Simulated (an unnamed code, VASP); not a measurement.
# H8C7 (amorphous trans-polyacetylene at 250 K): VASP beside the unnamed code

Aim: how closely do two programs agree when they are given the same cell, functional and k mesh? Of the first pair: The structure shown is the start of the unnamed-code relaxation below; VASP solves that cell, so the two are compared at the walk's first step.

Program: the unnamed code. Level of theory: plane waves, with VASP 6.6.1 beside it; PBE with D3(BJ). Results are calculated unless marked as measured.

**1. Starting point**

The cell holds 180 atoms: 84 C and 96 H. Cell: a = 11.950 Å, b = 11.950 Å, c = 11.950 Å, α = 90.0°, β = 90.0°, γ = 90.0°. As first built, before any earlier steps moved the atoms or strained the cell (in the runner's words): 3 trans-polyacetylene chains of 13 units placed at random, at 1.08 g/cm^3; overlaps pushed apart, then 20 ps at 800 K with MMFF94 bonds, angles, torsions, charges and radii (Halgren, J. Comput. Chem. 17, 490 (1996)) in harmonic and 12-6 forms; charges of ions scaled by 0.8. Snapshot after 30 ps at 250 K and fixed volume.

**2. The unnamed code: relaxation, PBE with D3(BJ)**

The unnamed code runs on its default PAW (the set named soft_2) files.

The two programs are compared at the cell with which this relaxation starts, whose forces are those of its first step.

input.yaml reads:

```yaml
crystal:
  lattice:
    - [11.9497, 0.0, 0.0]
    - [0.0, 11.9497, 0.0]
    - [0.0, 0.0, 11.9497]
  atoms:
    - { symbol: C, position: [0.06944, 0.40006, 0.68611] }
    - { symbol: C, position: [0.00214, 0.44421, 0.5916] }
    - { symbol: C, position: [0.95264, 0.37766, 0.51294] }
    - { symbol: C, position: [0.87758, 0.43012, 0.4299] }
    - { symbol: C, position: [0.79571, 0.37974, 0.3753] }
    - { symbol: C, position: [0.72258, 0.44089, 0.306] }
    - { symbol: C, position: [0.6432, 0.39341, 0.24343] }
    - { symbol: C, position: [0.57571, 0.46221, 0.16974] }
    - { symbol: C, position: [0.52278, 0.42384, 0.0783] }
    - { symbol: C, position: [0.47131, 0.49904, 0.0008] }
    - { symbol: C, position: [0.45886, 0.46919, 0.89292] }
    - { symbol: C, position: [0.40353, 0.54228, 0.81864] }
    - { symbol: C, position: [0.39551, 0.5255, 0.71021] }
    - { symbol: C, position: [0.33457, 0.577, 0.62442] }
    - { symbol: C, position: [0.25334, 0.65585, 0.63061] }
    - { symbol: C, position: [0.18757, 0.70172, 0.53561] }
    - { symbol: C, position: [0.1542, 0.63787, 0.44716] }
    - { symbol: C, position: [0.10717, 0.68143, 0.34519] }
    - { symbol: C, position: [0.14439, 0.76972, 0.28789] }
    - { symbol: C, position: [0.09605, 0.81178, 0.17986] }
    - { symbol: C, position: [0.12552, 0.90697, 0.13081] }
    - { symbol: C, position: [0.07516, 0.9404, 0.02995] }
    - { symbol: C, position: [0.09046, 0.04176, 0.98344] }
    - { symbol: C, position: [0.0597, 0.07167, 0.87111] }
    - { symbol: C, position: [0.04959, 0.99925, 0.7889] }
    - { symbol: C, position: [0.03118, 0.03568, 0.67856] }
    - { symbol: C, position: [0.01977, 0.96085, 0.598] }
    - { symbol: C, position: [0.02044, 0.99392, 0.47746] }
    - { symbol: H, position: [0.14686, 0.44484, 0.68424] }
    - { symbol: H, position: [0.08571, 0.308, 0.67234] }
[... 144 atom lines left out ...]
    - { symbol: H, position: [0.7066, 0.97008, 0.06871] }
    - { symbol: H, position: [0.72964, 0.13095, 0.17041] }
    - { symbol: H, position: [0.9441, 0.01753, 0.24099] }
    - { symbol: H, position: [0.89262, 0.26047, 0.21774] }
    - { symbol: H, position: [0.02868, 0.19334, 0.22822] }
    - { symbol: H, position: [0.9528, 0.20951, 0.35288] }
kpoints:
  mp_grid: { grid: [1, 1, 1] }
hamiltonian:
  xc: pbe
  dispersion: d3bj
scf:
  occupations: { method: fermi_dirac, width: 0.05 }
output:
  forces: true
relax:
  f_tol: 0.05
  max_steps: 200
```

Run with:

```bash
$ dft run input.yaml --threads 4 --pin off --max-ram 8192MiB --backend cpu --events-out ev --progress --plain --runs-dir out
```

Numbers of over 12 decimals in the logs are rounded to 6 here.

The program printed:

```text
Engine: dft, x86_64-unknown-linux-gnu
Pseudopotentials: kind: paw
Pseudopotential: C, paw, valence charge 4, recommended cutoff 420 eV (normal), C.paw
Pseudopotential: H, paw, valence charge 1, recommended cutoff 420 eV (normal), H.paw
Functional definition: PBE
  parameter kappa = 0.804
  parameter beta = 0.066725
  exchange = pbe_x(kappa = kappa, mu = beta*pi^2/3)
  correlation = pbe_c(beta = beta)
Crystal: 180 atoms, lattice volume = 1706.361 Å³
Basis set: ecut = 420 eV, 33371 PW (Γ), exchange–correlation on 160×160×160 points (8 copies of the dense FFT grid, shifted against one another)
Bands: 396, of which v1, the nominal top of the filled ones, is band 216 counted from 1 (215 counted from 0)
Symmetry: 1 space group operations
Space group: P1 (ITA 1), of the structure as read, at distance tolerance 1.2e-4 Å
k-points: 1
Non-local potential: C, projectors of the file, l = 0: 2, l = 1: 2, l = 2: 1
Non-local potential: H, projectors of the file, l = 0: 2, l = 1: 1
PAW form: soft (Blöchl's): semilocal exchange-correlation on the pseudo side does not see the compensation charge
PAW one-centre angular grid: C, 110 points (default); XC on 64 Gauss nodes
PAW one-centre angular grid: H, 110 points (default); XC on 64 Gauss nodes
Initial density: superposition of atomic densities (neutral atoms: chi_scale 0, normalization atom), corrected by the library's trained network
Initial wavefunctions: pseudopotential atomic-orbital guess
Functional: x = pbe(κ = 0.804, μ = 0.219515), c = pbe(β = 0.066725)
SCF iter   1: F=—  HF=-22603.966567 eV  |F-HF|=—  |Δ(HF+E_count)|=         —  Δρ=5.12e-3  dr2=4.91e-1  ethr=1.77e-3  ⟨swp⟩=5.0  Hψ=1604  notcnv=0  defer=151
preconditioner: auto → Resta (q_TF=auto, 2.170 Å⁻¹)  ε∞=2.5  [insulator: Δε(μ)=1.329 eV  Ē_g=15.120 eV  σ=0.050 eV  W_gap=1.00  n_scr=304 (ndim 8)  ℏωp=18.7 eV  f_vac=0.127  D(μ)=0.00/eV (n_scr^D=0)  ε∞_Penn≈2.5]
SCF iter   2: F=—  HF=-22603.908852 eV  |F-HF|=—  |Δ(HF+E_count)|=   5.77e-2  Δρ=2.63e-3  dr2=9.93e-2  ethr=1.14e-4  ⟨swp⟩=3.0  Hψ=679  notcnv=0  defer=167
SCF iter   3: F=—  HF=-22603.921813 eV  |F-HF|=—  |Δ(HF+E_count)|=   1.30e-2  Δρ=1.13e-3  dr2=3.31e-2  ethr=2.30e-5  ⟨swp⟩=2.0  Hψ=401  notcnv=0  defer=167
SCF iter   4: F=—  HF=-22603.921060 eV  |F-HF|=—  |Δ(HF+E_count)|=   7.53e-4  Δρ=3.47e-4  dr2=2.57e-3  ethr=7.67e-6  ⟨swp⟩=2.0  Hψ=437  notcnv=0  defer=167
SCF iter   5: F=—  HF=-22603.921953 eV  |F-HF|=—  |Δ(HF+E_count)|=   8.93e-4  Δρ=1.41e-4  dr2=5.23e-4  ethr=5.95e-7  ⟨swp⟩=2.0  Hψ=605  notcnv=0  defer=168
SCF iter   6: F=—  HF=-22603.922110 eV  |F-HF|=—  |Δ(HF+E_count)|=   1.58e-4  Δρ=5.48e-5  dr2=7.51e-5  ethr=1.21e-7  ⟨swp⟩=2.0  Hψ=429  notcnv=0  defer=168
SCF iter   7: F=-22603.922140 eV  HF=-22603.922137 eV  |F-HF|=3.10e-6  |Δ(HF+E_count)|=   2.65e-5  Δρ=2.05e-5  dr2=9.15e-6  ethr=1.45e-8  ⟨swp⟩=3.0  Hψ=832  notcnv=0
SCF 1 converged in 7 iterations: F = -22603.922140 eV  dr2 = 9.15e-6
  greatest PAW one-centre occupation: 0.698 electrons in one spin orbital (limit 2), on the C atom at site 12 (counted from 0), in its partial waves of l = 0
relax step   1: F+E_penalty+E_count = -22603.92213986 eV  Δ(F+E_penalty+E_count) = +0.000e0 eV  max|allowed force component| = 3.781e0 eV/Å  Δτ_max = 0.0000 Å  (7 SCF iters, dr2 threshold 6.25e-5 eV, accepted)
Initial density: handed on by an earlier stage of this run
Initial wavefunctions: those handed on with the density
iter 1 solved again at ethr=8.91e-4 eV; its pass at ethr=3.10e-3 eV (dr2=3.85e0 eV) is discarded
SCF iter   1: F=—  HF=-22610.356538 eV  |F-HF|=—  |Δ(HF+E_count)|=         —  Δρ=2.02e-2  dr2=3.91e0  ethr=8.91e-4  ⟨swp⟩=1.0  Hψ=1404  notcnv=0  defer=168
preconditioner: auto → Resta (q_TF=auto, 2.170 Å⁻¹)  ε∞=2.5  [insulator: Δε(μ)=1.069 eV  Ē_g=15.009 eV  σ=0.050 eV  W_gap=1.00  n_scr=304 (ndim 8)  ℏωp=18.7 eV  f_vac=0.126  D(μ)=0.00/eV (n_scr^D=0)  ε∞_Penn≈2.5]
SCF iter   2: F=—  HF=-22609.495143 eV  |F-HF|=—  |Δ(HF+E_count)|=   8.61e-1  Δρ=9.19e-3  dr2=6.36e-1  ethr=8.91e-4  ⟨swp⟩=2.0  Hψ=374  notcnv=0  defer=168
SCF iter   3: F=—  HF=-22609.427769 eV  |F-HF|=—  |Δ(HF+E_count)|=   6.74e-2  Δρ=2.80e-3  dr2=1.39e-1  ethr=1.47e-4  ⟨swp⟩=2.0  Hψ=420  notcnv=0  defer=168
SCF iter   4: F=—  HF=-22609.408905 eV  |F-HF|=—  |Δ(HF+E_count)|=   1.89e-2  Δρ=8.18e-4  dr2=1.04e-2  ethr=3.21e-5  ⟨swp⟩=2.0  Hψ=443  notcnv=0  defer=168
SCF iter   5: F=—  HF=-22609.408760 eV  |F-HF|=—  |Δ(HF+E_count)|=   1.45e-4  Δρ=2.75e-4  dr2=1.36e-3  ethr=2.40e-6  ⟨swp⟩=2.0  Hψ=611  notcnv=0  defer=168
SCF iter   6: F=—  HF=-22609.408861 eV  |F-HF|=—  |Δ(HF+E_count)|=   1.00e-4  Δρ=8.81e-5  dr2=1.88e-4  ethr=3.16e-7  ⟨swp⟩=2.0  Hψ=359  notcnv=0  defer=168
SCF iter   7: F=-22609.408907 eV  HF=-22609.408897 eV  |F-HF|=1.00e-5  |Δ(HF+E_count)|=   3.63e-5  Δρ=3.49e-5  dr2=2.99e-5  ethr=2.31e-8  ⟨swp⟩=2.0  Hψ=1040  notcnv=0
SCF 2 converged in 7 iterations: F = -22609.408907 eV  dr2 = 2.99e-5
[...]
- { symbol: C, position: [0.376162, 0.100920, 0.129887] }
    - { symbol: C, position: [0.406258, 0.105329, 0.019178] }
    - { symbol: C, position: [0.351091, 0.169639, 0.936842] }
    - { symbol: C, position: [0.371844, 0.157341, 0.824239] }
    - { symbol: C, position: [0.314181, 0.212493, 0.737092] }
    - { symbol: C, position: [0.345819, 0.203485, 0.626706] }
    - { symbol: C, position: [0.300185, 0.262614, 0.534650] }
    - { symbol: C, position: [0.355714, 0.264694, 0.433596] }
    - { symbol: C, position: [0.331771, 0.323133, 0.332930] }
    - { symbol: C, position: [0.234023, 0.374071, 0.300238] }
    - { symbol: C, position: [0.222591, 0.428485, 0.195061] }
    - { symbol: C, position: [0.122915, 0.468790, 0.156017] }
    - { symbol: C, position: [0.100370, 0.527996, 0.053663] }
    - { symbol: C, position: [0.173213, 0.580375, -0.015136] }
    - { symbol: C, position: [0.136825, 0.642641, 0.883525] }
    - { symbol: H, position: [0.532905, 0.645579, 0.358843] }
    - { symbol: H, position: [0.398023, 0.692550, 0.402949] }
    - { symbol: H, position: [0.413177, 0.556057, 0.351425] }
    - { symbol: H, position: [0.329792, 0.681962, 0.200416] }
    - { symbol: H, position: [0.583459, 0.716596, 0.176604] }
    - { symbol: H, position: [0.542622, 0.762126, 0.981083] }
    - { symbol: H, position: [0.310339, 0.822611, 0.072672] }
    - { symbol: H, position: [0.275369, 0.911749, 0.898132] }
    - { symbol: H, position: [0.472307, 0.778690, 0.798490] }
    - { symbol: H, position: [0.301938, 0.953656, 0.709659] }
    - { symbol: H, position: [0.486275, 0.821779, 0.584955] }
    - { symbol: H, position: [0.309663, 0.00078458, 0.521366] }
    - { symbol: H, position: [0.487995, 0.881625, 0.377315] }
    - { symbol: H, position: [0.311649, 0.068227, 0.338910] }
    - { symbol: H, position: [0.487040, -0.033139, 0.179060] }
    - { symbol: H, position: [0.309961, 0.156863, 0.159665] }
    - { symbol: H, position: [0.471063, 0.047527, 0.990030] }
    - { symbol: H, position: [0.286111, 0.228285, 0.963881] }
    - { symbol: H, position: [0.437945, 0.098934, 0.799575] }
    - { symbol: H, position: [0.245151, 0.268101, 0.759478] }
    - { symbol: H, position: [0.418746, 0.151040, 0.608772] }
    - { symbol: H, position: [0.224337, 0.312266, 0.547298] }
    - { symbol: H, position: [0.432789, 0.215707, 0.431173] }
    - { symbol: H, position: [0.400067, 0.324832, 0.272036] }
[...]
- { symbol: C, position: [0.801755, 0.710332, 0.463059] }
    - { symbol: C, position: [0.743488, 0.816023, 0.432368] }
    - { symbol: C, position: [0.748120, 0.909373, 0.495768] }
    - { symbol: C, position: [0.693925, 1.013669, 0.472694] }
    - { symbol: C, position: [0.704214, 0.101644, 0.544645] }
    - { symbol: C, position: [0.651472, 0.207670, 0.535984] }
    - { symbol: C, position: [0.676349, 0.291549, 0.609757] }
    - { symbol: C, position: [0.636399, 0.402757, 0.609025] }
    - { symbol: C, position: [0.683943, 0.480879, 0.678546] }
[...]
- { symbol: C, position: [0.834923, 0.599916, 0.130130] }
    - { symbol: C, position: [0.827576, 0.711481, 0.168840] }
    - { symbol: C, position: [0.772302, 0.802023, 0.124492] }
    - { symbol: C, position: [0.795175, 0.910113, 0.167295] }
    - { symbol: C, position: [0.757516, 1.009962, 0.126774] }
    - { symbol: C, position: [0.809369, 0.115332, 0.154983] }
    - { symbol: C, position: [0.915828, 0.124449, 0.192308] }
    - { symbol: C, position: [0.976560, 0.230595, 0.213490] }
[...]
- { symbol: H, position: [0.718221, 0.793897, 0.051239] }
    - { symbol: H, position: [0.856507, 0.912616, 0.235189] }
    - { symbol: H, position: [0.690644, 1.010926, 0.064518] }
    - { symbol: H, position: [0.763206, 0.191826, 0.136148] }
    - { symbol: H, position: [0.964651, 0.047906, 0.202519] }
    - { symbol: H, position: [0.922529, 0.303817, 0.202959] }
    - { symbol: H, position: [0.048878, 0.239024, 0.156885] }
    - { symbol: H, position: [1.011394, 0.233421, 0.298712] }
```

It took 2.2 min on 4 threads of AMD EPYC 9R45 (Zen 5), shared host; peak memory 2.1 GiB.

Reading the cycles: dr2 is the Hartree energy of the density residual (eV), the measure of convergence; HF is the Harris–Foulkes estimate of the energy, which meets the free energy F at convergence.

[end of part 1 of 2]

[Lines on the potential files, build, host, timing and source positions are cut from VASP's logs without a mark.]

[Logs are printed without paths, hosts, clocks, repeated set-up lines and the standing remarks that a program may print on its own settings, such as how far it seeks lower states.]

[Hosts, paths, dates, database ids (printed as entryN), source tags and the programs' standing remarks are cut or masked in the printed files.]

[VASP runs that did not converge can be left out without a line of their own.]

[The MMFF94 radii named for the starting cell were scaled by 0.96; in molecules described by MMFF94, hydrogen bound to N, O or S took a small fixed 12-6 site in their place.]
